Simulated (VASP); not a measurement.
# SrB6 (Pm-3m) in VASP: further runs

Runs on SrB6. Level: PBEsol. Tasks: single point, relaxation of cell and atoms.

Everything below comes from runs of VASP 6.6.1. Logs are shortened: lines on timing, memory, paths and dates and some standing lists are left out, and cuts for length are marked.

## (1) The cell of the first run

Symmetry: Pm-3m, No. 221, cubic system. The conventional cell has a = 4.308 Å, b = 4.308 Å, c = 4.308 Å, α = 90.00°, β = 90.00°, γ = 90.00°. Sr (site symmetry m-3m) has 24 B at 3.17 Å and 6 Sr at 4.31 Å within 4.4 Å. Within 2.3 Å of B (site symmetry 4mm) lie 5 B at 1.77 to 1.80 Å.

## (2) Single point, PBEsol (11.42 Å³/atom)

Input file INCAR:

```
PREC = Accurate ; ENCUT = 520
EDIFF = 1E-7 ; ISMEAR = 0
SIGMA = 0.01 ; LREAL = False
LASPH = True ; NELM = 80
ALGO = Normal ; ISIF = 2
LWAVE = False ; LCHARG = True
GGA = PS ; LELF = True
LVHAR = True ; NBANDS = 23
```

Input file KPOINTS:

```
regular mesh
0
Gamma
  8 8 8
```

Input file POSCAR:

```
SrB6
1.0
    4.3075158447      0.0000000000      0.0000000000
    0.0000000000      4.3075158447      0.0000000000
    0.0000000000      0.0000000000      4.3075158447
Sr B
1 6
Direct
    0.0000000000      0.0000000000      0.0000000000
    0.5000000000      0.5000000000      0.2052250216
    0.5000000000      0.5000000000      0.7947749784
    0.2052250216      0.5000000000      0.5000000000
    0.7947749784      0.5000000000      0.5000000000
    0.5000000000      0.2052250216      0.5000000000
    0.5000000000      0.7947749784      0.5000000000
```

Potentials or basis: VASP PAW PBE potentials, release 64 (Sr_sv, B).

Run with:

```sh
$ cat potpaw_PBE.64/Sr_sv/POTCAR potpaw_PBE.64/B/POTCAR > POTCAR
$ mpirun -np 1 vasp_std > vasp.out
```

OUTCAR:

```text
PREC = Accurate
   ENCUT = 520
   EDIFF = 1E-7
   ISMEAR = 0
   LREAL = False
   LASPH = True
   NELM = 80
   ISIF = 2
   GGA = PS

 ion  position               nearest neighbor table
   1  0.000  0.000  0.000-   2 3.17   3 3.17   4 3.17   5 3.17   6 3.17   7 3.17   4 3.17   5 3.17
                             6 3.17   7 3.17   2 3.17   3 3.17   4 3.17   5 3.17   4 3.17   5 3.17
   2  0.500  0.500  0.205-   3 1.77   4 1.80   5 1.80   6 1.80   7 1.80   1 3.17   1 3.17   1 3.17
                             1 3.17
   3  0.500  0.500  0.795-   2 1.77   4 1.80   5 1.80   6 1.80   7 1.80   1 3.17   1 3.17   1 3.17
                             1 3.17
   4  0.205  0.500  0.500-   5 1.77   3 1.80   2 1.80   6 1.80   7 1.80   1 3.17   1 3.17   1 3.17
                             1 3.17
   5  0.795  0.500  0.500-   4 1.77   3 1.80   2 1.80   6 1.80   7 1.80   1 3.17   1 3.17   1 3.17
                             1 3.17
   6  0.500  0.205  0.500-   7 1.77   3 1.80   4 1.80   5 1.80   2 1.80   1 3.17   1 3.17   1 3.17
                             1 3.17
   7  0.500  0.795  0.500-   6 1.77   3 1.80   4 1.80   5 1.80   2 1.80   1 3.17   1 3.17   1 3.17
                             1 3.17

  LATTYP: Found a simple cubic cell.
 ALAT       =     4.3075158447

  Lattice vectors:

 A1 = (   4.3075158447,   0.0000000000,   0.0000000000)
 A2 = (   0.0000000000,   4.3075158447,   0.0000000000)
 A3 = (   0.0000000000,   0.0000000000,   4.3075158447)

Analysis of symmetry for initial positions (statically):
=====================================================================
 Subroutine PRICEL returns:
 Original cell was already a primitive cell.

 Routine SETGRP: Setting up the symmetry group for a
 simple cubic supercell.

 Subroutine GETGRP returns: Found 48 space group operations
 (whereof 48 operations were pure point group operations)
 out of a pool of 48 trial point group operations.

The static configuration has the point symmetry O_h .

Analysis of symmetry for dynamics (positions and initial velocities):
=====================================================================
 Subroutine PRICEL returns:
 Original cell was already a primitive cell.

 Routine SETGRP: Setting up the symmetry group for a
 simple cubic supercell.

 Subroutine GETGRP returns: Found 48 space group operations
 (whereof 48 operations were pure point group operations)
 out of a pool of 48 trial point group operations.

The dynamic configuration has the point symmetry O_h .

 Subroutine INISYM returns: Found 48 space group operations
 (whereof 48 operations are pure point group operations),
 and found     1 'primitive' translations

----------------------------------------------------------------------------------------

                                     Primitive cell

  volume of cell :      79.9246

  direct lattice vectors                    reciprocal lattice vectors
     4.307515845  0.000000000  0.000000000     0.232152367  0.000000000  0.000000000
     0.000000000  4.307515845  0.000000000     0.000000000  0.232152367  0.000000000
     0.000000000  0.000000000  4.307515845     0.000000000  0.000000000  0.232152367

  length of vectors
     4.307515845  4.307515845  4.307515845     0.232152367  0.232152367  0.232152367

  position of ions in fractional coordinates (direct lattice)
     0.000000000  0.000000000  0.000000000
     0.500000000  0.500000000  0.205225022
     0.500000000  0.500000000  0.794774978
     0.205225022  0.500000000  0.500000000
     0.794774978  0.500000000  0.500000000
     0.500000000  0.205225022  0.500000000
     0.500000000  0.794774978  0.500000000

  ion indices of the primitive-cell ions
   primitive index   ion index
                 1           1
                 2           2
                 3           3
                 4           4
                 5           5
                 6           6
                 7           7

----------------------------------------------------------------------------------------

 KPOINTS: regular mesh

Automatic generation of k-mesh.
 Grid dimensions read from file:
 generate k-points for:    8    8    8

 Generating k-lattice:

  Cartesian coordinates                     Fractional coordinates (reciprocal lattice)
     0.029019046  0.000000000  0.000000000     0.125000000  0.000000000  0.000000000
     0.000000000  0.029019046  0.000000000     0.000000000  0.125000000  0.000000000
     0.000000000  0.000000000  0.029019046     0.000000000  0.000000000  0.125000000

  Length of vectors
     0.029019046  0.029019046  0.029019046

  Shift w.r.t. Gamma in fractional coordinates (k-lattice)
     0.000000000  0.000000000  0.000000000

 Subroutine IBZKPT returns following result:
 ===========================================

 Found     35 irreducible k-points:

 Following reciprocal coordinates:
            Coordinates               Weight
  0.000000  0.000000  0.000000      1.000000
  0.125000  0.000000  0.000000      6.000000
  0.250000  0.000000  0.000000      6.000000
  0.375000  0.000000  0.000000      6.000000
  0.500000  0.000000  0.000000      3.000000
  0.125000  0.125000  0.000000     12.000000
[... 16 lines left out ...]
  0.375000  0.375000  0.125000     24.000000
  0.500000  0.375000  0.125000     24.000000
 [... further k-points ...]
   k-points           NKPTS =     35   k-points in BZ     NKDIM =     35   number of bands    NBANDS=     23
   number of dos      NEDOS =    301   number of ions     NIONS =      7
   total plane-waves  NPLWV =  32768
   dimension x,y,z NGX =    32 NGY =   32 NGZ =   32
   dimension x,y,z NGXF=    64 NGYF=   64 NGZF=   64
   ions per type =               1   6
   NGX,Y,Z   is equivalent  to a cutoff of  12.35, 12.35, 12.35 a.u.
   NGXF,Y,Z  is equivalent  to a cutoff of  24.70, 24.70, 24.70 a.u.
 SYSTEM =  unknown system
   PREC   = accura    normal or accurate (medium, high low for compatibility)
   ISTART =      0    job   : 0-new  1-cont  2-samecut
   ICHARG =      2    charge: 1-file 2-atom 10-const
   ISPIN  =      1    spin polarized calculation?
   LNONCOLLINEAR =      F non collinear calculations
   LSORBIT =      F    spin-orbit coupling
   LASPH  =      T    aspherical Exc in radial PAW
   ENCUT  =  520.0 eV  38.22 Ry    6.18 a.u.   8.01  8.01  8.01*2*pi/ulx,y,z
   NELM   =     80;   NELMIN=  2; NELMDL= -5     # of ELM steps
   EDIFF  = 0.1E-06   stopping-criterion for ELM
   LREAL  =      F    real-space projection
   EDIFFG = 0.1E-05   stopping-criterion for IOM
   NSW    =      0    number of steps for IOM
   IBRION =     -1    ionic relax: 0-MD 1-quasi-New 2-CG
   NFREE  =      0    steps in history (QN), initial steepest desc. (CG)
   ISIF   =      2    stress and relaxation
   ISYM   =      2    0-nonsym 1-usesym 2-fastsym
   POTIM  = 0.5000    time-step for ionic-motion
   TEBEG  =    0.0;   TEEND  =   0.0 temperature during run
   PSTRESS=    0.0 pullay stress
   NELECT =      28.0000    total number of electrons
   NUPDOWN=      -1.0000    fix difference up-down
   EMIN   =  10.00;   EMAX   =-10.00  energy-range for DOS
   EFERMI =   0.00;   METHOD = LEGACY
   ISMEAR =     0;   SIGMA  =   0.01  broadening in eV -4-tet -1-fermi 0-gaus
   EFERMI_NEDOS =   21; number of points for ismear=-14 and -15
   IALGO  =     38    algorithm
   IMIX   =      4    mixing-type and parameters
     AMIX     =   0.40;   BMIX     =  1.00
     AMIX_MAG =   1.60;   BMIX_MAG =  1.00
  volume/ion in A,a.u.               =      11.42        77.05
  Fermi-wavevector in a.u.,A,eV,Ry     =   1.154075  2.180885 18.121445  1.331889
  Thomas-Fermi vector in A             =   2.290714
   LORBIT       =      0    0 simple, 1 ext, 2 COOP (PROOUT), +10 PAW based schemes
   GGA     = PS    functional components
   LHFCALC =     F    Hartree Fock is set to
   AEXX    =    0.0000 exact exchange contribution
   IVDW    =     0    specifies the selected vdW correction
   LEPSILON=     F    determine dielectric tensor
   LRPA    =     F    only Hartree local field effects (RPA)
 non-spin polarized calculation
 Gauss-broadening in eV      SIGMA  =   0.01
  energy-cutoff  :      520.00
  volume of cell :       79.92
 maximum number of plane-waves:      2192
   NGX = 17   NGY = 17   NGZ = 17

 number of electron      27.9999999 magnetization

 Free energy of the ion-electron system (eV)
  ---------------------------------------------------
  ext. energy  EPLUGINS =         0.00000000
  ---------------------------------------------------
  free energy    TOTEN  =       -46.90173371 eV

  energy without entropy =      -46.90173371  energy(sigma->0) =      -46.90173371

 E-fermi :   3.8360     XC(G=0): -10.4558

 val. band max:        3.7972222543   @ k =   0.5000   0.0000   0.0000
 cond. band min:       3.8745402876   @ k =   0.5000   0.0000   0.0000
 fundamental gap:      0.0773180333
 Fermi energy:         3.8359692017

 k-point     1 :       0.0000    0.0000    0.0000
  band No.  band energies     occupation
      1     -31.0484      2.00000
      2     -13.0718      2.00000
      3     -13.0718      2.00000
      4     -13.0718      2.00000
      5      -9.9073      2.00000
      6      -2.4179      2.00000
[... 15 lines left out ...]
     22       9.9365      0.00000
     23       9.9365      0.00000

 k-point     2 :       0.1250    0.0000    0.0000
  band No.  band energies     occupation
      1     -31.0476      2.00000
      2     -13.1029      2.00000
      3     -13.0687      2.00000
      4     -13.0687      2.00000
      5      -9.8461      2.00000
      6      -3.2893      2.00000
[... 15 lines left out ...]
     22       9.5575      0.00000
     23       9.7297      0.00000
[... 544 lines left out ...]
     22      10.9770      0.00000
     23      11.2304      0.00000

 k-point    24 :       0.5000    0.3750    0.1250
  band No.  band energies     occupation
      1     -31.0381      2.00000
      2     -13.2069      2.00000
      3     -13.1760      2.00000
      4     -13.0546      2.00000
      5      -9.3639      2.00000
      6      -4.3740      2.00000
[... 15 lines left out ...]
     22      11.3168      0.00000
     23      11.5607      0.00000

 [... further k-points ...]

------------------------ aborting loop because EDIFF is reached ----------------------------------------

  FORCE on cell =-STRESS in cart. coord.  units (eV):
  Direction    XX          YY          ZZ          XY          YZ          ZX
  --------------------------------------------------------------------------------------
  -------------------------------------------------------------------------------------
  Total       -5.8792753     -5.8792753     -5.8792753      0.0000000     -0.0000000      0.0000000
  in kB     -117.8565509   -117.8565509   -117.8565509      0.0000000     -0.0000000      0.0000000
  external PRESSURE =    -117.8565509 kB  Pullay stress =       0.0000000 kB

 VOLUME and BASIS-vectors are now :
 -----------------------------------------------------------------------------
  energy-cutoff  :      520.00
  volume of cell :       79.92
      direct lattice vectors                 reciprocal lattice vectors
     4.307515845  0.000000000  0.000000000     0.232152367  0.000000000  0.000000000
     0.000000000  4.307515845  0.000000000     0.000000000  0.232152367  0.000000000
     0.000000000  0.000000000  4.307515845     0.000000000  0.000000000  0.232152367

 POSITION                                       TOTAL-FORCE (eV/Angst)
 -----------------------------------------------------------------------------------
      0.00000      0.00000      0.00000        -0.000000      0.000000     -0.000000
      2.15376      2.15376      0.88401        -0.000000      0.000000     -0.029346
      2.15376      2.15376      3.42351        -0.000000      0.000000      0.029346
      0.88401      2.15376      2.15376        -0.029346      0.000000     -0.000000
      3.42351      2.15376      2.15376         0.029346      0.000000     -0.000000
      2.15376      0.88401      2.15376        -0.000000     -0.029346     -0.000000
      2.15376      3.42351      2.15376        -0.000000      0.029346     -0.000000
 -----------------------------------------------------------------------------------
    total drift:                                0.000000     -0.000000     -0.000000

  FREE ENERGIE OF THE ION-ELECTRON SYSTEM (eV)
  ---------------------------------------------------
  free  energy   TOTEN  =       -46.9017337118 eV

  energy  without entropy=      -46.9017337118  energy(sigma->0) =      -46.90173371
```

It took 83 s on 1 thread of Intel Xeon 8259CL, shared host; peak memory 0.21 GiB.

What came out:

* Free energy: -46.9017 eV
* Pressure: -11.8 GPa
* Largest force: 0.029 eV/Å
* Band gap on the k mesh: 0.08 eV

Forces in eV/Å, atoms in the order of the input:
```
Sr   0.000  0.000  0.000
B    0.000  0.000 -0.029
B    0.000  0.000  0.029
B   -0.029  0.000  0.000
B    0.029  0.000  0.000
B    0.000 -0.029  0.000
B    0.000  0.029  0.000
```

Caveat: the cell stands under tension; the PAW data sets were made with another functional, which shifts forces and pressure a little. A k mesh can miss the band edges.

(Continued in part 2 of 3.)
